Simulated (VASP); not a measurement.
# BaCoSO (Cmcm) in VASP: relaxation of cell and atoms with LDA+U

Aim: the relaxation of cell and atoms of BaCoSO with LDA+U.

Program: VASP 6.6.1. These are calculated values, not measurements. Logs are shortened: lines on timing, memory, paths and dates and some standing lists are left out, and cuts for length are marked.

### 1 The cell of the first run

Symmetry: Cmcm, No. 63, orthorhombic system. Conventional cell: a = 4.035 Å, b = 12.914 Å, c = 6.180 Å, α = 90.00°, β = 90.00°, γ = 90.00°. Within 4.3 Å of Ba (site symmetry m2m) lie 4 O at 2.93 Å and 5 S at 3.24 to 3.93 Å and 7 Co at 3.36 to 3.77 Å and 4 Ba at 4.04 to 4.26 Å. Within 2.6 Å of Co (site symmetry m2m) lie 2 O at 1.97 Å and 2 S at 2.37 Å. S (site symmetry m2m) has 2 Co at 2.37 Å within 3.1 Å. O (site symmetry 2/m) has 2 Co at 1.97 Å within 2.6 Å.

### 2 Relaxation of cell and atoms, LDA+U, collinear spin, ferromagnetic start

The input, INCAR:

```
SYSTEM = BaCoSO
  ALGO = Normal
  EDIFF = 1E-7
  EDIFFG = -0.005
  ENCUT = 600
  GGA = CA
  IBRION = 2
  ISIF = 3
  ISMEAR = 0
  ISPIN = 2
  KPAR = 4
  LASPH = .True.
  LCHARG = .False.
  LDAU = .True.
  LDAUJ = 0 0 0 0
  LDAUL = -1 2 -1 -1
  LDAUPRINT = 1
  LDAUTYPE = 2
  LDAUU = 0 3.32 0 0
  LMAXMIX = 4
  LORBIT = 11
  LREAL = .False.
  LWAVE = .False.
  MAGMOM = 0 0 3 3 0 0 0 0
  NELM = 150
  NSW = 80
  PREC = Accurate
  SIGMA = 0.02
```

The input, KPOINTS:

```
k-points
0
Gamma
  6 6 4
  0 0 0
```

The input, POSCAR:

```
BaCoSO
1.0
    2.0177100000     -6.4568970000      0.0000000000
    2.0177100000      6.4568970000      0.0000000000
    0.0000000000      0.0000000000      6.1795440000
Ba Co S O
2 2 2 2
Direct
    0.6136220000      0.3863780000      0.2500000000
    0.3863780000      0.6136220000      0.7500000000
    0.9056390000      0.0943610000      0.2500000000
    0.0943610000      0.9056390000      0.7500000000
    0.3095670000      0.6904330000      0.2500000000
    0.6904330000      0.3095670000      0.7500000000
    0.0000000000      0.0000000000      0.5000000000
    0.0000000000      0.0000000000      0.0000000000
```

Potentials or basis: VASP PAW LDA potentials, release 64 (Ba_sv, Co, S, O).

Run with:

```console
$ cat potpaw_LDA.64/Ba_sv/POTCAR potpaw_LDA.64/Co/POTCAR potpaw_LDA.64/S/POTCAR potpaw_LDA.64/O/POTCAR > POTCAR
$ mpirun -np 4 vasp_std > vasp.out
```

OUTCAR:

```text
SYSTEM = BaCoSO
   EDIFF = 1E-7
   EDIFFG = -0.005
   ENCUT = 600
   GGA = CA
   IBRION = 2
   ISIF = 3
   ISMEAR = 0
   ISPIN = 2
   LASPH = .True.
   LORBIT = 11
   LREAL = .False.
   NELM = 150
   NSW = 80
   PREC = Accurate

 ion  position               nearest neighbor table
   1  0.614  0.386  0.250-   7 2.93   8 2.93   7 2.93   8 2.93   5 3.24   5 3.24   6 3.25   6 3.25
                             3 3.36   3 3.36   4 3.70   4 3.70   4 3.70   4 3.70   3 3.77   2 4.26
   2  0.386  0.614  0.750-   7 2.93   8 2.93   7 2.93   8 2.93   6 3.24   6 3.24   5 3.25   5 3.25
                             4 3.36   4 3.36   3 3.70   3 3.70   3 3.70   3 3.70   4 3.77   1 4.26
   3  0.906  0.094  0.250-   7 1.97   8 1.97   5 2.37   5 2.37   1 3.36   1 3.36   2 3.70   2 3.70
                             2 3.70   2 3.70   1 3.77
   4  0.094  0.906  0.750-   7 1.97   8 1.97   6 2.37   6 2.37   2 3.36   2 3.36   1 3.70   1 3.70
                             1 3.70   1 3.70   2 3.77
   5  0.310  0.690  0.250-   3 2.37   3 2.37   1 3.24   1 3.24   2 3.25   2 3.25
   6  0.690  0.310  0.750-   4 2.37   4 2.37   2 3.24   2 3.24   1 3.25   1 3.25
   7  0.000  0.000  0.500-   3 1.97   4 1.97   1 2.93   2 2.93   1 2.93   2 2.93
   8  0.000  0.000  0.000-   3 1.97   4 1.97   1 2.93   2 2.93   1 2.93   2 2.93

  LATTYP: Found a base centered orthorhombic cell.
 ALAT       =     4.0354200000
 B/A-ratio  =     3.2001115126
 C/A-ratio  =     1.5313261073

  Lattice vectors:

 A1 = (   2.0177100000,  -6.4568970000,   0.0000000000)
 A2 = (   2.0177100000,   6.4568970000,   0.0000000000)
 A3 = (   0.0000000000,   0.0000000000,   6.1795440000)

Analysis of symmetry for initial positions (statically):
=====================================================================
 Subroutine PRICEL returns:
 Original cell was already a primitive cell.

 Routine SETGRP: Setting up the symmetry group for a
 base centered orthorhombic supercell.

 Subroutine GETGRP returns: Found  8 space group operations
 (whereof  4 operations were pure point group operations)
 out of a pool of  8 trial point group operations.

The static configuration has the point symmetry C_2h.
 The point group associated with its full space group is D_2h.

Analysis of symmetry for dynamics (positions and initial velocities):
=====================================================================
 Subroutine PRICEL returns:
 Original cell was already a primitive cell.

 Routine SETGRP: Setting up the symmetry group for a
 base centered orthorhombic supercell.

 Subroutine GETGRP returns: Found  8 space group operations
 (whereof  4 operations were pure point group operations)
 out of a pool of  8 trial point group operations.

The dynamic configuration has the point symmetry C_2h.
 The point group associated with its full space group is D_2h.

Analysis of structural, dynamic, and magnetic symmetry:
=====================================================================
 Subroutine PRICEL returns:
 Original cell was already a primitive cell.

 Routine SETGRP: Setting up the symmetry group for a
 base centered orthorhombic supercell.

 Subroutine GETGRP returns: Found  8 space group operations
 (whereof  4 operations were pure point group operations)
 out of a pool of  8 trial point group operations.

The overall configuration has the point symmetry C_2h.
 The point group associated with its full space group is D_2h.

 Subroutine INISYM returns: Found  8 space group operations
 (whereof  4 operations are pure point group operations),
 and found     1 'primitive' translations

----------------------------------------------------------------------------------------

                                     Primitive cell

  volume of cell :     161.0160

  direct lattice vectors                    reciprocal lattice vectors
[... 272 lines left out ...]
  free  energy   TOTEN  =       -49.5891094841 eV

  energy  without entropy=      -49.5891094841  energy(sigma->0) =      -49.58910948

[... ionic steps 4 to 9 ...]

--------------------------------------- Ionic step       10  -------------------------------------------

 number of electron      62.0000003 magnetization       6.0000002

------------------------ aborting loop because EDIFF is reached ----------------------------------------
[... 73 lines left out ...]
  FREE ENERGIE OF THE ION-ELECTRON SYSTEM (eV)
  ---------------------------------------------------
  free  energy   TOTEN  =       -49.5932248274 eV

  energy  without entropy=      -49.5932248274  energy(sigma->0) =      -49.59322483

atom =   3  type =  2  l = 2

 onsite density matrix

spin component  1

  0.9696 -0.0000  0.0000  0.0000  0.0000
 -0.0000  0.9838  0.0000 -0.0000  0.0000
  0.0000  0.0000  0.9771  0.0000 -0.0017
  0.0000 -0.0000  0.0000  0.9622  0.0000
  0.0000  0.0000 -0.0017  0.0000  0.9542

spin component  2

  0.1887  0.0000 -0.0000 -0.0000 -0.0000
  0.0000  0.1863 -0.0000  0.0000 -0.0000
 -0.0000 -0.0000  0.3038  0.0000  0.2684
 -0.0000  0.0000  0.0000  0.9290 -0.0000
 -0.0000 -0.0000  0.2684 -0.0000  0.8028

 occupancies and eigenvectors

  o =  0.1863  v =  0.0000  0.0000  0.0000  0.0000  0.0000  0.0000 -1.0000 -0.0000  0.0000  0.0000      0.0000  0.0000  0.0000  0.0000  0.0000  0.0000  0.0000  0.0000  0.0000  0.0000
  o =  0.1868  v =  0.0000  0.0000  0.0000  0.0000  0.0000  0.0000  0.0000 -0.9167  0.0000  0.3996      0.0000  0.0000  0.0000  0.0000  0.0000  0.0000  0.0000  0.0000  0.0000  0.0000
  o =  0.1887  v =  0.0000  0.0000  0.0000  0.0000  0.0000  1.0000  0.0000  0.0000  0.0000  0.0000      0.0000  0.0000  0.0000  0.0000  0.0000  0.0000  0.0000  0.0000  0.0000  0.0000
  o =  0.9198  v =  0.0000  0.0000  0.0000  0.0000  0.0000  0.0000 -0.0000 -0.3996  0.0000 -0.9167      0.0000  0.0000  0.0000  0.0000  0.0000  0.0000  0.0000  0.0000  0.0000  0.0000
  o =  0.9290  v =  0.0000  0.0000  0.0000  0.0000  0.0000  0.0000  0.0000  0.0000  1.0000  0.0000      0.0000  0.0000  0.0000  0.0000  0.0000  0.0000  0.0000  0.0000  0.0000  0.0000
  o =  0.9541  v =  0.0000  0.0000  0.0740  0.0000  0.9973  0.0000  0.0000  0.0000  0.0000  0.0000      0.0000  0.0000  0.0000  0.0000  0.0000  0.0000  0.0000  0.0000  0.0000  0.0000
  o =  0.9622  v =  0.0000 -0.0000 -0.0000  1.0000 -0.0000  0.0000  0.0000  0.0000  0.0000  0.0000      0.0000  0.0000  0.0000  0.0000  0.0000  0.0000  0.0000  0.0000  0.0000  0.0000
  o =  0.9696  v =  1.0000  0.0000  0.0000  0.0000  0.0000  0.0000  0.0000  0.0000  0.0000  0.0000      0.0000  0.0000  0.0000  0.0000  0.0000  0.0000  0.0000  0.0000  0.0000  0.0000
  o =  0.9772  v =  0.0000  0.0000  0.9973  0.0000 -0.0740  0.0000  0.0000  0.0000  0.0000  0.0000      0.0000  0.0000  0.0000  0.0000  0.0000  0.0000  0.0000  0.0000  0.0000  0.0000
  o =  0.9838  v =  0.0000  1.0000 -0.0000  0.0000 -0.0000  0.0000  0.0000  0.0000  0.0000  0.0000      0.0000  0.0000  0.0000  0.0000  0.0000  0.0000  0.0000  0.0000  0.0000  0.0000

atom =   4  type =  2  l = 2

 onsite density matrix

spin component  1

  0.9696 -0.0000  0.0000  0.0000  0.0000
 -0.0000  0.9838  0.0000 -0.0000  0.0000
  0.0000  0.0000  0.9771  0.0000 -0.0017
  0.0000 -0.0000  0.0000  0.9622  0.0000
  0.0000  0.0000 -0.0017  0.0000  0.9542

spin component  2

  0.1887  0.0000 -0.0000 -0.0000 -0.0000
  0.0000  0.1863 -0.0000  0.0000 -0.0000
 -0.0000 -0.0000  0.3038  0.0000  0.2684
 -0.0000  0.0000  0.0000  0.9290 -0.0000
 -0.0000 -0.0000  0.2684 -0.0000  0.8028

 occupancies and eigenvectors

  o =  0.1863  v =  0.0000  0.0000  0.0000  0.0000  0.0000  0.0000 -1.0000 -0.0000 -0.0000  0.0000      0.0000  0.0000  0.0000  0.0000  0.0000  0.0000  0.0000  0.0000  0.0000  0.0000
  o =  0.1868  v =  0.0000  0.0000  0.0000  0.0000  0.0000  0.0000  0.0000 -0.9167 -0.0000  0.3996      0.0000  0.0000  0.0000  0.0000  0.0000  0.0000  0.0000  0.0000  0.0000  0.0000
  o =  0.1887  v =  0.0000  0.0000  0.0000  0.0000  0.0000  1.0000  0.0000  0.0000  0.0000  0.0000      0.0000  0.0000  0.0000  0.0000  0.0000  0.0000  0.0000  0.0000  0.0000  0.0000
  o =  0.9198  v =  0.0000  0.0000  0.0000  0.0000  0.0000  0.0000  0.0000 -0.3996 -0.0000 -0.9167      0.0000  0.0000  0.0000  0.0000  0.0000  0.0000  0.0000  0.0000  0.0000  0.0000
  o =  0.9290  v =  0.0000  0.0000  0.0000  0.0000  0.0000  0.0000 -0.0000 -0.0000  1.0000 -0.0000      0.0000  0.0000  0.0000  0.0000  0.0000  0.0000  0.0000  0.0000  0.0000  0.0000
  o =  0.9541  v =  0.0000  0.0000  0.0740  0.0000  0.9973  0.0000  0.0000  0.0000  0.0000  0.0000      0.0000  0.0000  0.0000  0.0000  0.0000  0.0000  0.0000  0.0000  0.0000  0.0000
  o =  0.9622  v =  0.0000  0.0000 -0.0000  1.0000 -0.0000  0.0000  0.0000  0.0000  0.0000  0.0000      0.0000  0.0000  0.0000  0.0000  0.0000  0.0000  0.0000  0.0000  0.0000  0.0000
  o =  0.9696  v =  1.0000  0.0000  0.0000  0.0000  0.0000  0.0000  0.0000  0.0000  0.0000  0.0000      0.0000  0.0000  0.0000  0.0000  0.0000  0.0000  0.0000  0.0000  0.0000  0.0000
  o =  0.9772  v =  0.0000  0.0000  0.9973  0.0000 -0.0740  0.0000  0.0000  0.0000  0.0000  0.0000      0.0000  0.0000  0.0000  0.0000  0.0000  0.0000  0.0000  0.0000  0.0000  0.0000
  o =  0.9838  v =  0.0000  1.0000 -0.0000 -0.0000 -0.0000  0.0000  0.0000  0.0000  0.0000  0.0000      0.0000  0.0000  0.0000  0.0000  0.0000  0.0000  0.0000  0.0000  0.0000  0.0000

--------------------------------------- Ionic step       12  -------------------------------------------

 number of electron      62.0000003 magnetization       6.0000001

 Free energy of the ion-electron system (eV)
  ---------------------------------------------------
  ext. energy  EPLUGINS =         0.00000000
  ---------------------------------------------------
  free energy    TOTEN  =       -49.59323541 eV

  energy without entropy =      -49.59323541  energy(sigma->0) =      -49.59323541

 E-fermi :   4.5085     XC(G=0): -10.6451

 val. band max:        4.3241382402   @ k =   0.3333   0.3333   0.0000
 cond. band min:       4.6958743520   @ k =   0.5000   0.0000   0.0000
 fundamental gap:      0.3717361119
 Fermi energy:         4.5084593094

 spin component 1

 k-point     1 :       0.0000    0.0000    0.0000
  band No.  band energies     occupation
      1     -22.3688      1.00000
      2     -22.2907      1.00000
      3     -13.5327      1.00000
      4     -13.3348      1.00000
      5      -8.7517      1.00000
      6      -8.0433      1.00000
[... 2094 lines left out ...]
  FREE ENERGIE OF THE ION-ELECTRON SYSTEM (eV)
  ---------------------------------------------------
  free  energy   TOTEN  =       -49.5932354103 eV

  energy  without entropy=      -49.5932354103  energy(sigma->0) =      -49.59323541

 reached required accuracy - stopping structural energy minimisation

 total charge

# of ion       s       p       d       tot
------------------------------------------
    1        2.008   5.609   0.335   7.951
    2        2.008   5.609   0.335   7.951
    3        0.403   0.504   7.229   8.135
    4        0.403   0.504   7.229   8.135
    5        1.316   2.445   0.000   3.761
    6        1.316   2.445   0.000   3.761
    7        1.537   3.431   0.000   4.967
    8        1.537   3.431   0.000   4.967
--------------------------------------------------
tot         10.525  23.977  15.128  49.630

 magnetization (x)

# of ion       s       p       d       tot
------------------------------------------
    1        0.000   0.001   0.006   0.008
    2        0.000   0.001   0.006   0.008
    3        0.018   0.056   2.435   2.509
    4        0.018   0.056   2.435   2.509
    5        0.007   0.096   0.000   0.103
    6        0.007   0.096   0.000   0.103
    7        0.010   0.182   0.000   0.192
    8        0.010   0.182   0.000   0.192
--------------------------------------------------
tot          0.071   0.670   4.883   5.625
```

Wall time 21 min (4 MPI ranks of Intel Xeon 6975P-C (Granite Rapids), shared host); peak memory 0.69 GiB.

Results:

* Free energy: -49.5932 eV
* Relaxed volume: 18.27 Å³/atom
* Relaxed cell: a = 6.555 Å, b = 6.555 Å, c = 5.994 Å, α = 90.00°, β = 90.00°, γ = 145.43°
* Space group after relaxing (to 0.1 Å): Cmcm (No. 63)
* Energy gained by relaxing: 44.3 meV/atom
* Ionic steps: 12
* Pressure after relaxing: 0.0 GPa
* Band gap on the k mesh: 0.37 eV (least direct gap 0.42 eV)
* Net moment: 6.00 μB per cell
* Site moments: Ba +0.01; Co +2.51; S +0.10; O +0.19 μB
* Valence electrons inside the program's atomic spheres: Ba 7.95; Co 8.13; S 3.76; O 4.97

Forces on the atoms (eV/Å):
```
Ba   0.000  0.000  0.000
Ba   0.000  0.000  0.000
Co   0.000  0.003  0.000
Co   0.000 -0.003  0.000
S    0.000  0.001  0.000
S    0.000 -0.001  0.000
O    0.000  0.000  0.000
O    0.000  0.000  0.000
```

Step by step:
```
step  energy change (eV)  largest force (eV/Å)  pressure (GPa)  volume (Å³)
   1              0.0000                0.4185           -7.04       161.02
   2             -0.2854                0.4865            3.72       141.29
   3             -0.3505                0.1788           -0.07       146.75
   4             -0.3538                0.0537           -0.03       146.46
   5             -0.3539                0.0598           -0.03       146.42
   6             -0.3542                0.0424           -0.01       146.34
   7             -0.3545                0.0192            0.04       146.12
   8             -0.3545                0.0138            0.03       146.17
   9             -0.3545                0.0124           -0.05       146.27
  10             -0.3545                0.0126           -0.04       146.26
  11             -0.3546                0.0074           -0.02       146.22
  12             -0.3546                0.0027            0.02       146.16
```

Final structure:
```xyz
8
Lattice="1.9479 -6.2589 0.0000 1.9479 6.2589 0.0000 0.0000 0.0000 5.9941" Properties=species:S:1:pos:R:3 pbc="T T T"
Ba    1.9479   -1.4224    1.4985
Ba    1.9479    1.4224    4.4956
Co    1.9479   -5.0782    1.4985
Co    1.9479    5.0782    4.4956
S     1.9479    2.3848    1.4985
S     1.9479   -2.3848    4.4956
O     0.0000    0.0000    2.9971
O     0.0000    0.0000    0.0000
```

Levels at points of the mesh, in eV from the valence-band top:
Spin up:
| k point | band 31 | band 32 | band 33 | band 34 | band 35 | band 36 | band 37 | band 38 |
| --- | --- | --- | --- | --- | --- | --- | --- | --- |
| (0.00, 0.00, 0.00) | -1.43 | -0.35 | -0.12 | 0.00 | 2.73 | 3.05 | 3.32 | 3.84 |
| (0.50, 0.00, 0.00) | -1.34 | -1.06 | -0.83 | -0.73 | 3.05 | 4.23 | 4.30 | 4.84 |
| (0.50, 0.50, 0.00) | -0.84 | -0.72 | -0.58 | -0.32 | 1.79 | 3.64 | 4.14 | 4.56 |
| (0.00, 0.00, 0.50) | -0.55 | -0.55 | -0.54 | -0.54 | 3.40 | 3.40 | 3.51 | 3.51 |
| (0.50, 0.00, 0.50) | -1.54 | -1.54 | -1.32 | -1.32 | 4.33 | 4.33 | 4.53 | 4.53 |
| (0.50, 0.50, 0.50) | -0.67 | -0.67 | -0.59 | -0.59 | 2.55 | 2.55 | 4.15 | 4.15 |
Spin down:
| k point | band 24 | band 25 | band 26 | band 27 | band 28 | band 29 | band 30 | band 31 | band 32 | band 33 |
| --- | --- | --- | --- | --- | --- | --- | --- | --- | --- | --- |
| (0.00, 0.00, 0.00) | -2.02 | -1.33 | -1.15 | -0.89 | -0.58 | 1.29 | 1.32 | 1.46 | 2.24 | 2.54 |
| (0.50, 0.00, 0.00) | -1.99 | -1.89 | -1.05 | -0.87 | -0.05 | 0.37 | 0.71 | 0.83 | 1.40 | 1.92 |
| (0.50, 0.50, 0.00) | -2.00 | -1.48 | -1.16 | -0.58 | -0.33 | 0.71 | 1.38 | 1.82 | 2.17 | 2.33 |
| (0.00, 0.00, 0.50) | -2.54 | -1.38 | -1.38 | -0.99 | -0.99 | 1.53 | 1.53 | 2.04 | 2.04 | 2.13 |
| (0.50, 0.00, 0.50) | -1.86 | -1.28 | -1.28 | -0.61 | -0.61 | 0.97 | 0.97 | 1.23 | 1.23 | 1.40 |
| (0.50, 0.50, 0.50) | -2.36 | -1.36 | -1.36 | -0.67 | -0.67 | 1.34 | 1.34 | 1.82 | 1.82 | 2.20 |

Eigenvalues of the final occupation matrices:
```csv
site,spin,trace,eigenvalues
site 3 d,1,4.85,0.95 0.96 0.97 0.98 0.98
site 3 d,2,2.41,0.19 0.19 0.19 0.92 0.93
site 4 d,1,4.85,0.95 0.96 0.97 0.98 0.98
site 4 d,2,2.41,0.19 0.19 0.19 0.92 0.93
```

Caveat: semilocal functionals underestimate gaps, and a narrow one can read as zero; spin-orbit coupling is left out, which moves the levels of the heavy elements.
